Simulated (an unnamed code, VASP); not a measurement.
# TaN in two plane-wave programs, part 2 of 2

One calculation is typed for both programs; each brings its own data sets. How far apart do they land? The structure shown is the end of the unnamed-code relaxation below.

VASP 6.6.1 and the unnamed code.

So far. Step 6 (VASP: single point, LDA, pair 2): The run ends at a pressure of 24.39 GPa.

### Step 7. Comparison

What differs besides the data sets and the points named for the pairs above, as far as they apply: the data sets hold 18 valence electrons in the unnamed code (on its PAW soft_1 files) and 16 in VASP. Total energies have different zeros and are not compared.

The two programs side by side:

```
      quantity  unnamed  VASP  difference
pressure (GPa)   21.70  24.39       -2.69
```

### Step 8. The unnamed code: relaxation, LDA

This run makes the geometry at which the two programs are then compared. The cell compared in this pair holds 20.09 Å³, against 19.60 Å³ for the pair before.

The structure compared here is the end of the unnamed-code relaxation.

Contents of input.yaml:

```yaml
crystal:
  lattice:
    - [0.1244356944, 2.2112914958, 2.2112914958]
    - [2.2112914958, 0.1244356944, 2.2112914958]
    - [2.2112914958, 2.2112914958, 0.1244356944]
  atoms:
    - { symbol: "N", position: [0.0, 0.0, 0.0] }
    - { symbol: Ta, position: [0.5, 0.5, 0.5] }
  conventional_axes: [[-1, 1, 0], [0, -1, 1], [1, 1, 1]]
kpoints:
  mp_grid: { grid: [16, 16, 16] }
hamiltonian:
  xc: lda
  pseudopotentials: { kind: paw, paw: { folder: soft_1 }, xc_functional: pbe }
scf:
  occupations: { method: methfessel_paxton, width: 0.2 }
output:
  forces: true
  stress: true
  eigenvalues: true
relax:
  adjacent_minimum: "off"
  f_tol: 0.001
  max_steps: 60
  cell: { stress_tol: 0.01, fix: [a, b, gamma] }
```

The run is started by

```
$ dft run input.yaml --threads 4 --pin off --max-ram 10240MiB --backend cpu --events-out ev --progress --plain --runs-dir out
```

Numbers of over 12 decimals in the logs are rounded to 6 here.

The program printed:

```text
[...]
Crystal: 2 atoms, lattice volume = 19.802 Å³
Basis set: ecut = 420 eV, 393 PW (Γ)
Bands: 13, of which v1, the nominal top of the filled ones, is band 9 counted from 1 (8 counted from 0)
Symmetry: 12 space group operations
[...]
k-points: 417 of 4096
[...]
k-point 416: bands = [... 5 lower, 11.6891, 15.2943, 15.2943, 24.0359, 24.0638, 24.0638, 27.0941, 29.9590, ... 4 higher]
--- Relaxed structure (5 steps of the walk, 5 accepted, 2 SCFs on fresh bases) ---
[...]
cell:  # Å, volume = 20.0937 Å³
    - [0.146752, 2.233607, 2.233607]
    - [2.233607, 0.146752, 2.233607]
    - [2.233607, 2.233607, 0.146752]
  atoms:
    - { symbol: N, position: [0, 0, 0] }
    - { symbol: Ta, position: [0.500000, 0.500000, 0.500000] }
[key lines of the parts left out:]
SCF converged after 4 iterations
Free energy (F): -10059.403196 eV
Fermi energy:    22.413012 eV
P = ⅓ Tr σ = 9.1461 GPa (91.461 kbar)
```

Elapsed: 14 s, on 4 threads of Arm Neoverse V1, shared host; peak memory 0.43 GiB.

### Step 9. VASP: single point, LDA, pair 3

The same cell, functional (in two slightly different forms), mesh and smearing now go to VASP, with its own data sets.

Contents of INCAR:

```
SYSTEM = TaN
PREC = Accurate
ENCUT = 600
EDIFF = 1E-06
NELM = 120
ISMEAR = 1
SIGMA = 0.2
LREAL = .FALSE.
ALGO = Normal
GGA = CA
NBANDS = 14
LASPH = .TRUE.
LORBIT = 11
LWAVE = .FALSE.
LCHARG = .FALSE.
ISIF = 2
GGA_COMPAT = .FALSE.
KPAR = 2
```

Contents of POSCAR:

```
TaN
1.0
    0.1467515762      2.2336073776      2.2336073776
    2.2336073776      0.1467515762      2.2336073776
    2.2336073776      2.2336073776      0.1467515762
N Ta
1 1
Direct
    0.0000000000      0.0000000000      0.0000000000
    0.5000000000      0.5000000000      0.5000000000
```

Contents of KPOINTS:

```
Automatic mesh
0
Gamma
16 16 16
0 0 0
```

The projector-augmented-wave data sets are N and Ta_pv (LDA family, release 64).

The run is started by

```
$ mpirun -np 2 vasp_std
```

The program printed:

```text
[... set-up lines as in an earlier step ...]
 entering main loop
       N       E                     dE             d eps       ncg     rms          rms(c)
DAV:   1     0.952075551643E+02    0.95208E+02   -0.97648E+03 11676   0.135E+03
DAV:   2    -0.240966552402E+02   -0.11930E+03   -0.11232E+03 14294   0.332E+02
DAV:   3    -0.270955261313E+02   -0.29989E+01   -0.29604E+01 13326   0.473E+01
DAV:   4    -0.271096383528E+02   -0.14112E-01   -0.14106E-01 14088   0.342E+00
[...]
DAV:  10    -0.240739070383E+02    0.15541E-03   -0.46465E-04 15624   0.275E-01    0.737E-02
DAV:  11    -0.240738892390E+02    0.17799E-04   -0.40196E-05 12556   0.712E-02    0.122E-02
DAV:  12    -0.240738892473E+02   -0.82211E-08   -0.21582E-06 14652   0.144E-02
   1 F= -.24073889E+02 E0= -.24073909E+02  d E =0.591444E-04
```

From OUTCAR (step 9):

```text
  Total        1.4486669      1.4486669      1.4486669     -0.5690742     -0.5690742     -0.5690742
  in kB      115.5100600    115.5100600    115.5100600    -45.3753702    -45.3753702    -45.3753702
  external PRESSURE =     115.5100600 kB  Pullay stress =       0.0000000 kB

 POSITION                                       TOTAL-FORCE (eV/Angst)
 -----------------------------------------------------------------------------------
      0.00000      0.00000      0.00000         0.000000     -0.000000     -0.000000
      2.30698      2.30698      2.30698        -0.000000      0.000000      0.000000
 -----------------------------------------------------------------------------------
    total drift:                                0.000000      0.000000      0.000000

  FREE ENERGIE OF THE ION-ELECTRON SYSTEM (eV)
  ---------------------------------------------------
  free  energy   TOTEN  =       -24.0738892473 eV

  energy  without entropy=      -24.0739483917  energy(sigma->0) =      -24.07390896

[... 3 further parts left out ...]
[key lines of the parts left out:]
E-fermi :   9.9313
```

The run ends at a pressure of 11.55 GPa.

### Step 10. Differences

What differs besides the data sets and the points named for the pairs above, as far as they apply: the data sets hold 18 valence electrons in the unnamed code (on its PAW soft_1 files) and 16 in VASP. Total energies have different zeros and are not compared.

The two programs side by side:

```
      quantity  unnamed  VASP  difference
pressure (GPa)    9.15  11.55       -2.40
```

### Step 11. Outcome

| Property | Result |
| --- | --- |
| difference in pressure (single point, LDA, pair 1) | -2.9 GPa |
| difference in pressure (single point, LDA, pair 2) | -2.7 GPa |
| difference in pressure (single point, LDA, pair 3) | -2.4 GPa |

In words: The difference in pressure is -2.9 GPa (single point, LDA, pair 1), beyond the 1 GPa picked in this series as the mark of a large difference. The data sets hold unlike numbers of valence electrons (18 in the unnamed code and 16 in VASP), so part of the differences may come from the potentials. What causes the difference of the single point, LDA, pair 1 pair stays open here. What causes the difference of the single point, LDA, pair 2 pair stays open here. What causes the difference of the single point, LDA, pair 3 pair stays open here. 13 further pairs of this series are not shown here. Such differences can come from data sets, numerical settings and the points named under the comparisons, not from the functional's error against experiment.

[Lines on the potential files, build, host, timing and source positions are cut from VASP's logs without a mark.]

[Logs are printed without paths, hosts, clocks, repeated set-up lines and the standing remarks that a program may print on its own settings, such as how far it seeks lower states.]

[Hosts, paths, dates, database ids (printed as entryN), source tags and the programs' standing remarks are cut or masked in the printed files.]

[VASP runs that did not converge can be left out without a line of their own.]
